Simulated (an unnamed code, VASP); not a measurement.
# BeS: VASP beside the unnamed code

One calculation is typed for both programs; each brings its own data sets and cutoff. How far apart do they land? Other levels of theory on this material are compared in a session of their own.

Main program and level: unnamed code; plane waves, with VASP 6.6.1 beside it; single point at PBEsol and single point at r2SCAN.

### 1. Set-up

It takes space group F-43m (No. 216, cubic). Conventional cell: a = 4.870 Å, b = 4.870 Å, c = 4.870 Å, α = 90.00°, β = 90.00°, γ = 90.00°. Nearest to S lie 4 Be at 2.11 Å. Be has 4 S at 2.11 Å nearest. Farther neighbours and most contacts between anions are not listed.

### 2. VASP: single point, PBEsol

A single point gives forces, pressure and levels at one fixed geometry, so differences don't come from the geometry; what else differs is listed under the comparison.

Lines of VASP's logs that name or quote its potential files are left out.

Input file INCAR:

```
SYSTEM = BeS
PREC = Accurate
ENCUT = 400
EDIFF = 1E-05
NELM = 100
ISMEAR = 0
SIGMA = 0.05
LREAL = .FALSE.
ALGO = Normal
GGA = PS
NBANDS = 10
LORBIT = 11
LWAVE = .FALSE.
LCHARG = .FALSE.
KPAR = 4
```

Input file POSCAR:

```
BeS
1.0
    0.0000000000      2.4351516489      2.4351516489
    2.4351516489      0.0000000000      2.4351516489
    2.4351516489      2.4351516489      0.0000000000
S Be
1 1
Direct
    0.2500000000      0.2500000000      0.2500000000
    0.0000000000      0.0000000000      0.0000000000
```

Input file KPOINTS:

```
Automatic mesh
0
Gamma
8 8 8
0 0 0
```

The projector-augmented-wave data sets are S and Be (PBE family, release 64).

Launch:

```bash
> mpirun -np 4 vasp_std
```

Numbers of over 12 decimals in the logs are rounded to 6 here.

What it wrote:

```text
[banner, memory and clock lines left out]
running    4 mpi-ranks, on    1 nodes
 distrk:  each k-point on    1 cores,    4 groups
 distr:  one band on    1 cores,    1 groups

 POSCAR found type information on POSCAR S Be
 POSCAR found :  2 types and       2 ions
|                                                                             |
|               ----> ADVICE to this user running VASP <----                  |
|                                                                             |
|     You enforced a specific xc type in the INCAR file but a different       |
|     [... a line on the potential file left out ...]
|     I HOPE YOU KNOW WHAT YOU ARE DOING!                                     |
|                                                                             |

 LDA part: xc-table for (Slater+PW92), standard interpolation
 POSCAR, INCAR and KPOINTS ok, starting setup
 FFT: planning ... GRIDC
 FFT: planning ... GRID_SOFT
 FFT: planning ... GRID
 WAVECAR not read
 entering main loop
       N       E                     dE             d eps       ncg     rms          rms(c)
DAV:   1     0.151694327091E+02    0.15169E+02   -0.34282E+03   580   0.558E+02
DAV:   2    -0.991540382026E+01   -0.25085E+02   -0.24050E+02   832   0.107E+02
DAV:   3    -0.107355058925E+02   -0.82010E+00   -0.81926E+00   742   0.205E+01
DAV:   4    -0.107394955705E+02   -0.39897E-02   -0.39890E-02   764   0.161E+00
DAV:   5    -0.107395169585E+02   -0.21388E-04   -0.21388E-04   746   0.952E-02    0.524E+00
DAV:   6    -0.106053809198E+02    0.13414E+00   -0.11722E-01   654   0.167E+00    0.347E+00
DAV:   7    -0.105596914159E+02    0.45690E-01   -0.10864E-01   682   0.174E+00    0.815E-01
DAV:   8    -0.105599219005E+02   -0.23048E-03   -0.56716E-03   772   0.413E-01    0.129E-01
DAV:   9    -0.105599608732E+02   -0.38973E-04   -0.31570E-04   720   0.121E-01    0.325E-02
DAV:  10    -0.105599728384E+02   -0.11965E-04   -0.33407E-05   720   0.315E-02    0.834E-03
DAV:  11    -0.105599752677E+02   -0.24293E-05   -0.64833E-06   580   0.145E-02
   1 F= -.10559975E+02 E0= -.10559975E+02  d E =-.301251E-16
```

From OUTCAR (step 2):

```text
ion  position               nearest neighbor table
   1  0.250  0.250  0.250-   2 2.11   2 2.11   2 2.11   2 2.11
   2  0.000  0.000  0.000-   1 2.11   1 2.11   1 2.11   1 2.11

  LATTYP: Found a face centered cubic cell.
 ALAT       =     4.8703032978

 Subroutine GETGRP returns: Found 24 space group operations
 (whereof 24 operations were pure point group operations)

The static configuration has the point symmetry T_d .

 Found     29 irreducible k-points:

   k-points           NKPTS =     29   k-points in BZ     NKDIM =     29   number of bands    NBANDS=     10

   dimension x,y,z NGX =    24 NGY =   24 NGZ =   24
   dimension x,y,z NGXF=    48 NGYF=   48 NGZF=   48

   ENCUT  =  400.0 eV  29.40 Ry    5.42 a.u.   5.62  5.62  5.62*2*pi/ulx,y,z

   NELECT =       8.0000    total number of electrons

 k-points in reciprocal lattice and weights: Automatic mesh
   0.00000000  0.00000000  0.00000000       0.002
   0.12500000  0.00000000  0.00000000       0.016
   0.25000000  0.00000000  0.00000000       0.016
   0.37500000  0.00000000  0.00000000       0.016
   0.50000000  0.00000000  0.00000000       0.008
   0.12500000  0.12500000  0.00000000       0.012
   0.25000000  0.12500000  0.00000000       0.047
   0.37500000  0.12500000  0.00000000       0.047
   0.50000000  0.12500000  0.00000000       0.047
[...]
-0.37500000  0.50000000  0.12500000       0.023
  -0.25000000  0.50000000  0.25000000       0.012

 average (electrostatic) potential at core
       1 -86.3305       2 -34.6319

 E-fermi :   4.2868

 k-point     1 :       0.0000    0.0000    0.0000
  band No.  band energies     occupation
      1      -9.6180      2.00000
      2       4.0160      2.00000
      3       4.0160      2.00000
      4       4.0160      2.00000
      5       9.6174      0.00000
      6       9.6311      0.00000
      7       9.6311      0.00000
      8       9.6311      0.00000
      9      16.7850      0.00000
    ...

 k-point     2 :       0.1250    0.0000    0.0000
  band No.  band energies     occupation
      1      -9.4419      2.00000
      2       2.8063      2.00000
      3       3.8181      2.00000
      4       3.8181      2.00000
      5       9.4807      0.00000
      6       9.9842      0.00000
      7       9.9842      0.00000
      8      10.9854      0.00000
      9      16.0635      0.00000
    ...

 k-point     3 :       0.2500    0.0000    0.0000
  band No.  band energies     occupation
      1      -8.9564      2.00000
      2       0.7045      2.00000
      3       3.4235      2.00000
      4       3.4235      2.00000
      5       9.4271      0.00000
      6      10.5204      0.00000
      7      10.5204      0.00000
      8      13.0722      0.00000
      9      15.8110      0.00000
    ...

  Total       -0.3074380     -0.3074380     -0.3074380      0.0000000      0.0000000      0.0000000
  in kB      -17.0553273    -17.0553273    -17.0553273      0.0000000      0.0000000      0.0000000
  external PRESSURE =     -17.0553273 kB  Pullay stress =       0.0000000 kB

  energy-cutoff  :      400.00
  volume of cell :       28.88
      direct lattice vectors                 reciprocal lattice vectors
     0.000000000  2.435151649  2.435151649    -0.205326022  0.205326022  0.205326022
     2.435151649  0.000000000  2.435151649     0.205326022 -0.205326022  0.205326022
     2.435151649  2.435151649  0.000000000     0.205326022  0.205326022 -0.205326022

 POSITION                                       TOTAL-FORCE (eV/Angst)
 -----------------------------------------------------------------------------------
      1.21758      1.21758      1.21758         0.000000      0.000000      0.000000
      0.00000      0.00000      0.00000        -0.000000     -0.000000     -0.000000
 -----------------------------------------------------------------------------------
    total drift:                                0.000000      0.000000      0.000000

  FREE ENERGIE OF THE ION-ELECTRON SYSTEM (eV)
  ---------------------------------------------------
  free  energy   TOTEN  =       -10.5599752677 eV

  energy  without entropy=      -10.5599752677  energy(sigma->0) =      -10.55997527

 total charge
# of ion       s       p       d       tot
------------------------------------------
    1        1.300   2.503   0.000   3.803
    2        0.384   0.646   0.000   1.030
--------------------------------------------------
tot          1.684   3.149   0.000   4.833

[... 3 further parts left out ...]
```

The run ends at a pressure of -1.71 GPa.

### 3. The unnamed code: single point, PBEsol

The unnamed code runs on its default PAW (the set named soft_2) files.

The same cell, functional, mesh and smearing now go to the unnamed code, which takes its cutoff from its data sets.

Input file input.yaml:

```yaml
crystal:
  lattice:
    - [0.0, 2.4351516489, 2.4351516489]
    - [2.4351516489, 0.0, 2.4351516489]
    - [2.4351516489, 2.4351516489, 0.0]
  atoms:
    - { symbol: S, position: [0.25, 0.25, 0.25] }
    - { symbol: Be, position: [0.0, 0.0, 0.0] }
hamiltonian:
  xc: pbesol
  pseudopotentials: { kind: paw }
kpoints:
  mp_grid: { grid: [8, 8, 8] }
scf:
  occupations: { method: gaussian, width: 0.05 }
  n_extra_bands: 4
output:
  forces: true
  stress: true
  eigenvalues: true
```

Launch:

```bash
> dft run input.yaml --threads 2 --pin off --max-ram 4608MiB --backend cpu --events-out ev --progress --plain --runs-dir out
```

What it wrote:

```text
scf.n_extra_bands = 4 over 4 filled bands (N_el = 8.0): the run solves 8 bands
Engine: dft, aarch64-unknown-linux-gnu
Pseudopotentials: kind: paw
Pseudopotential: S, paw, valence charge 6, recommended cutoff 420 eV (normal), S.paw
Pseudopotential: Be, paw, valence charge 2, recommended cutoff 420 eV (normal), Be.paw
Functional definition: PBEsol
  exchange = pbesol_x
  correlation = pbesol_c
Crystal: 2 atoms, lattice volume = 28.881 Å³
Basis set: ecut = 420 eV, 537 PW (Γ), exchange–correlation on 48×48×48 points (8 copies of the dense FFT grid, shifted against one another)
Bands: 8, of which v1, the nominal top of the filled ones, is band 4 counted from 1 (3 counted from 0)
Symmetry: 24 space group operations
Space group: F-43m (ITA 216), of the structure as read, at distance tolerance 3.1e-5 Å
k-points: 29 of 512 (time reversal used)
Non-local potential: S, projectors of the file, l = 0: 2, l = 1: 2, l = 2: 2
Non-local potential: Be, projectors of the file, l = 0: 2, l = 1: 2, l = 2: 1
PAW form: soft (Blöchl's): semilocal exchange-correlation on the pseudo side does not see the compensation charge
PAW frozen core: S, regenerated for the run's functional, and the local potential with it (the file was generated under x = pbe(κ = 0.804, μ = 0.219515), c = pbe(β = 0.066725))
PAW frozen core: Be, regenerated for the run's functional, and the local potential with it (the file was generated under x = pbe(κ = 0.804, μ = 0.219515), c = pbe(β = 0.066725))
PAW one-centre angular grid: S, 110 points (default); XC on 64 Gauss nodes
PAW one-centre angular grid: Be, 110 points (default); XC on 64 Gauss nodes
Initial density: superposition of atomic densities (neutral atoms: chi_scale 0, normalization atom), corrected by the library's trained network
Initial wavefunctions: pseudopotential atomic-orbital guess
Functional: x = pbesol(κ = 0.804, μ = 0.123457), c = pbesol(β = 0.046)
SCF iter   1: F=—  HF=-977.441866 eV  |F-HF|=—  |Δ(HF+E_count)|=         —  Δρ=3.42e-3  dr2=4.68e-3  ethr=1.77e-3  ⟨swp⟩=5.3  Hψ=1904  notcnv=0
preconditioner: auto → none  [insulator: Δε(μ)=2.911 eV  Ē_g=12.624 eV  σ=0.050 eV  W_gap=1.00  n_scr=0 (ndim 8)  ℏωp=19.5 eV  f_vac=0.000  D(μ)=0.00/eV (n_scr^D=0)  ε∞_Penn≈3.4]
SCF iter   2: F=—  HF=-977.440459 eV  |F-HF|=—  |Δ(HF+E_count)|=   1.41e-3  Δρ=1.13e-3  dr2=4.03e-4  ethr=5.85e-5  ⟨swp⟩=1.9  Hψ=548  notcnv=0
SCF iter   3: F=—  HF=-977.440522 eV  |F-HF|=—  |Δ(HF+E_count)|=   6.32e-5  Δρ=2.76e-4  dr2=1.53e-5  ethr=5.04e-6  ⟨swp⟩=2.0  Hψ=332  notcnv=0
SCF iter   4: F=—  HF=-977.440552 eV  |F-HF|=—  |Δ(HF+E_count)|=   2.99e-5  Δρ=3.50e-5  dr2=2.26e-7  ethr=1.91e-7  ⟨swp⟩=1.9  Hψ=311  notcnv=0
iter 5 did not close the SCF: its close was put off for the readings that it lacked (scf_convergence_deferred on its scf_iter line)
SCF iter   5: F=-977.440552 eV  HF=-977.440552 eV  |F-HF|=4.91e-8  |Δ(HF+E_count)|=   1.43e-7  Δρ=1.34e-5  dr2=7.07e-8  ethr=2.83e-9  ⟨swp⟩=2.2  Hψ=339  notcnv=0
SCF iter   6: F=-977.440552 eV  HF=-977.440552 eV  |F-HF|=1.17e-9  |Δ(HF+E_count)|=   2.40e-8  Δρ=2.12e-6  dr2=1.75e-9  ethr=8.84e-10  ⟨swp⟩=2.2  Hψ=802  notcnv=0
SCF 1 converged in 6 iterations: F = -977.440552 eV  dr2 = 1.75e-9
  greatest PAW one-centre occupation: 0.845 electrons in one spin orbital (limit 2), on the S atom at site 0 (counted from 0), in its partial waves of l = 0
SCF converged after 6 iterations
Free energy (F): -977.440552 eV
Harris-Foulkes:  -977.440552 eV  (|F-HF|=1.17e-9)
Internal energy: -977.440552 eV  (E = F + TS)
E sigma→0 (E₀):  -977.440552 eV
Fermi energy:    6.634430 eV
--- Per-component energies (eV) ---
  E_band       = 0.179425
  E_kinetic    = 127.543328
  E_local      = -116.541581  (includes V_loc(G=0)·N_el)
  E_nonlocal   = 32.844550
  E_hartree    = 35.580427
  E_xc         = -115.927821
  E_vxc        = -108.473460  (∫ρ·V_xc dr)
  E_paw        = -641.444606  (= ΣΔE_a)
  E_vpaw       = -6.353990  (= ΣTr[D̂ρ^β])
  E_aug_tail   = 0.000001  (compensation charges beyond the density's cutoff)
  E_ewald      = -299.566332
  E_core_change = 0.071481  (= ΣΔE_core)
  E_smearing   = -0.000000  (= −TS)
  E_closure    = -0.000000  (closes the sum)
  Σ components = -977.440552   (vs F -977.440552, Δ=0.00e0)
--- Forces (eV/Å), atoms counted from 1 ---
  atom   1  S      0.00000000    -0.00000000    -0.00000000
  atom   2  Be     0.00000000    -0.00000000     0.00000000
  max |Σ_I F_I| component: 3.54e-16 eV/Å
--- Stress (GPa, compression-positive) ---
       -1.865940      -0.000000       0.000000
       -0.000000      -1.865940       0.000000
       -0.000000       0.000000      -1.865940
  P = ⅓ Tr σ = -1.8659 GPa (-18.659 kbar)
--- Band table (eV; the first three rows and the last of 29) ---
  k-point 0: bands = ["-8.4707", "5.1582", "5.1582", "5.1582", "10.7468", "10.7468", "10.7468", "10.7596"]
  k-point 1: bands = ["-8.2948", "3.9501", "4.9605", "4.9605", "10.6059", "11.0983", "11.0983", "12.1137"]
  k-point 2: bands = ["-7.8100", "1.8504", "4.5666", "4.5666", "10.5501", "11.6313", "11.6313", "14.1990"]
  k-point 28: bands = ["-6.2816", "0.9283", "1.2944", "1.8138", "11.4558", "13.0941", "13.4354", "13.8722"]
```

Run time: 1.1 s. Hardware: 2 threads of Arm Neoverse N1, shared host; peak memory 0.26 GiB.

The run ends at a pressure of -1.87 GPa.

### 4. Comparison

Known differences besides the potentials themselves: the cutoff is 420 eV in the unnamed code and 400 eV in VASP; the unnamed code makes its cores anew for this functional, VASP keeps those of its PBE data sets; VASP leaves aspherical gradient terms in its spheres out (LASPH is not set), the unnamed code keeps them. Total energies have different zeros and are not compared.

Compared:

```
              quantity  unnamed  VASP  difference
        pressure (GPa)   -1.87  -1.71       -0.16
gap on the k mesh (eV)   2.953  2.955      -0.003
```

A gap on the mesh is an upper bound, since the band edges may lie between its points.

### 5. VASP: single point, r2SCAN, volume scaled by 0.985

With cell and atoms fixed, the geometry can't cause a difference; cores, projectors, grids and the points listed under the comparison can. The cell compared in this pair holds 28.49 Å³, against 28.88 Å³ for the pair before.

The input asks for a relaxation, which ended at its first step since no free force or stress exceeded the threshold; so it serves as a single point.

Input file INCAR:

```
SYSTEM = BeS
PREC = Accurate
ENCUT = 500
EDIFF = 1E-06
NELM = 100
ISMEAR = 0
SIGMA = 0.03
LREAL = .FALSE.
ALGO = Normal
METAGGA = R2SCAN
LASPH = .TRUE.
NBANDS = 10
LORBIT = 11
LWAVE = .FALSE.
LCHARG = .FALSE.
KPAR = 4
IBRION = 2
NSW = 30
ISIF = 4
EDIFFG = -0.01
```

Input file POSCAR:

```
BeS
1.0
    0.0000000000      2.4241967654      2.4241967654
    2.4241967654      0.0000000000      2.4241967654
    2.4241967654      2.4241967654      0.0000000000
S Be
1 1
Direct
    0.2500000000      0.2500000000      0.2500000000
    0.0000000000      0.0000000000      0.0000000000
```

KPOINTS is that of step 2.

Launch:

```bash
> mpirun -np 4 vasp_std
```

What it wrote:

```text
[banner, memory and clock lines left out]
running    4 mpi-ranks, on    1 nodes
[...]
[... a notice as in an earlier step ...]

 LDA part: xc-table for (None), standard interpolation
 POSCAR, INCAR and KPOINTS ok, starting setup
[...]
entering main loop
       N       E                     dE             d eps       ncg     rms          rms(c)
DAV:   1     0.141940965347E+02    0.14194E+02   -0.39178E+03   580   0.684E+02
DAV:   2    -0.153417867018E+02   -0.29536E+02   -0.28472E+02   824   0.121E+02
DAV:   3    -0.163233417827E+02   -0.98156E+00   -0.98039E+00   726   0.233E+01
DAV:   4    -0.163285744815E+02   -0.52327E-02   -0.52315E-02   756   0.196E+00
[...]
DAV:  11    -0.147842387164E+02   -0.13459E-05   -0.17069E-06   760   0.861E-03    0.218E-02
DAV:  12    -0.147842400685E+02   -0.13521E-05   -0.24881E-07   370   0.403E-03    0.874E-04
DAV:  13    -0.147842400602E+02    0.83331E-08   -0.16514E-08   324   0.122E-03
   1 F= -.14784240E+02 E0= -.14784240E+02  d E =-.147842E+02
[...]
reached required accuracy - stopping structural energy minimisation
```

Parts of OUTCAR (step 5):

```text
  Total        0.2695261      0.2695261      0.2695261     -0.0000000     -0.0000000      0.0000000
  in kB       15.1557624     15.1557624     15.1557624     -0.0000000     -0.0000000      0.0000000
  external PRESSURE =      15.1557624 kB  Pullay stress =       0.0000000 kB

 POSITION                                       TOTAL-FORCE (eV/Angst)
 -----------------------------------------------------------------------------------
      1.21210      1.21210      1.21210        -0.000000     -0.000000     -0.000000
      0.00000      0.00000      0.00000         0.000000      0.000000      0.000000
 -----------------------------------------------------------------------------------
    total drift:                                0.000000      0.000000      0.000000

  FREE ENERGIE OF THE ION-ELECTRON SYSTEM (eV)
  ---------------------------------------------------
  free  energy   TOTEN  =       -14.7842400602 eV

  energy  without entropy=      -14.7842400602  energy(sigma->0) =      -14.78424006

 reached required accuracy - stopping structural energy minimisation

[... 1 part as in an earlier step ...]

[... 2 further parts left out ...]
[key lines of the parts left out:]
E-fermi :   4.1466
```

### 6. The unnamed code: single point, r2SCAN, volume scaled by 0.985

The same cell, functional, mesh and smearing now go to the unnamed code, which takes its cutoff from its data sets.

The cell is a member of a volume series, scaled by 0.985 from a relaxed one, so a pressure remains.

input.yaml, the sections that differ from step 3:

```yaml
crystal:
  lattice:
    - [0.0, 2.42419677, 2.42419677]
    - [2.42419677, 0.0, 2.42419677]
    - [2.42419677, 2.42419677, 0.0]
  atoms:
    - { symbol: S, position: [0.25, 0.25, 0.25] }
    - { symbol: Be, position: [0.0, 0.0, 0.0] }
hamiltonian:
  xc: r2scan
  pseudopotentials: { kind: paw }
scf:
  occupations: { method: gaussian, width: 0.03 }
  n_extra_bands: 4
# kpoints, output: as in step 3
```

Launch:

```bash
> dft run input.yaml --threads 2 --pin off --max-ram 4608MiB --backend cpu --events-out ev --progress --plain --runs-dir out
```

What it wrote:

```text
[...]
Crystal: 2 atoms, lattice volume = 28.493 Å³
Basis set: ecut = 500 eV, 725 PW (Γ), exchange–correlation on 108×108×108 points (64 copies of the dense FFT grid, shifted against one another)
Bands: 8, of which v1, the nominal top of the filled ones, is band 4 counted from 1 (3 counted from 0)
[... 1 set-up line as in the run before ...]
[...]
k-points: 29 of 512 (time reversal used)
[...]
Free energy (F): -1001.594764 eV
[...]
Internal energy: -1001.594764 eV  (E = F + TS)
E sigma→0 (E₀):  -1001.594764 eV
Fermi energy:    6.923283 eV
[...]
--- Stress (GPa, compression-positive) ---
        1.247055      -0.000000      -0.000000
        0.000000       1.247055       0.000000
       -0.000000       0.000000       1.247055
  P = ⅓ Tr σ = 1.2471 GPa (12.471 kbar)
--- Band table (eV; the first three rows and the last of 29) ---
[...]
[key lines of the parts left out:]
SCF converged after 6 iterations
```

The job ended after 2.5 s (2 threads; peak memory 0.34 GiB).

The run ends at a pressure of 1.25 GPa.

### 7. Comparison

What differs besides the data sets and the points named for the pairs above, as far as they apply: VASP keeps PBE cores, the unnamed code makes them for the functional. Total energies have different zeros and are not compared.

Both answers:

```
              quantity  unnamed  VASP  difference
        pressure (GPa)    1.25   1.52       -0.27
gap on the k mesh (eV)   3.562  3.571      -0.009
```

A gap on the mesh is an upper bound, since the band edges may lie between its points.

### 8. Summary of results

```yaml
difference_in_gap_on_the_k_mesh_single_point_pbesol: -0.0026 eV
difference_in_gap_on_the_k_mesh_single_point_r2scan_volume_scaled_by_0p985: -0.0090 eV
```

**Reading.** The difference in gap on the k mesh is -0.0090 eV (single point, r2SCAN, volume scaled by 0.985), within the 0.08 eV picked in this series as the mark of a large difference. 5 further runs of this series are not shown here. How closely two codes agree says nothing of how well the functional describes the real material.

[Lines on the potential files, build, host, timing and source positions are cut from VASP's logs without a mark.]

[Logs are printed without paths, hosts, clocks, repeated set-up lines and the standing remarks that a program may print on its own settings, such as how far it seeks lower states.]

[Hosts, paths, dates, database ids (printed as entryN), source tags and the programs' standing remarks are cut or masked in the printed files.]
